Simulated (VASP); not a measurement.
Here is a VASP 6.6.1 calculation.

Contents of INCAR:

```
PREC = Accurate ; ENCUT = 520
EDIFF = 1E-7 ; ISMEAR = 1
SIGMA = 0.15 ; LREAL = F
LASPH = T ; NELM = 60
ALGO = Fast ; ISIF = 2
LWAVE = F ; LCHARG = F
GGA = PE ; NBANDS = 34
```

The input KPOINTS:

```
Automatic mesh
0
Gamma
  3 3 2
```

File POSCAR:

```
Sr3Mg8
1.0
    6.5119260000      0.0000000000      0.0000000000
   -3.2559630000      5.6394980000      0.0000000000
    0.0000000000      0.0000000000     10.4967370000
Sr Mg
3 8
Direct
    0.3328378270      0.6661037915      0.0606021662
    0.6661740392      0.3327771373      0.8088916584
    0.3328401547      0.6661213463      0.4453496358
   -0.0005065101     -0.0005796615     -0.0034090594
   -0.0004874609     -0.0005440201      0.5048973791
    0.8322585502      0.6649467736      0.2514922494
    0.1680838056      0.8308704073      0.7483698029
    0.3340196434      0.1667018944      0.2514828179
    0.1680750966      0.3365838591      0.7483681834
    0.8322607410      0.1667194491      0.2514862476
    0.6623876163      0.8308826424      0.7483738994
```

Potentials or basis: VASP PAW PBE potentials, release 64 (Sr_sv, Mg).

Launch:

```sh
$ cat potpaw_PBE.64/Sr_sv/POTCAR potpaw_PBE.64/Mg/POTCAR > POTCAR
$ mpirun -np 1 vasp_std > vasp.out
```

Question: Estimate the pressure.

Answer: -0.8 GPa.

Question: What does it give for the band gap on the k mesh?

Answer: None (metal or under the smearing width).

Question: What does it give for the largest force?

Answer: 0.552 eV/Å.

Stress tensor (GPa, compression positive):
```
-0.48  0.00  0.00
 0.00 -0.48  0.00
 0.00  0.00 -1.46
```

Caveat: the k mesh is coarse (spacing up to 0.37 Å⁻¹), so the values aren't converged.

The PBE single point behind this (11 atoms in its input) took 8.2 min (wall time) on one MPI rank of Intel Xeon Platinum 8259CL (Skylake/Cascade Lake). The host was shared, so the time is rough.
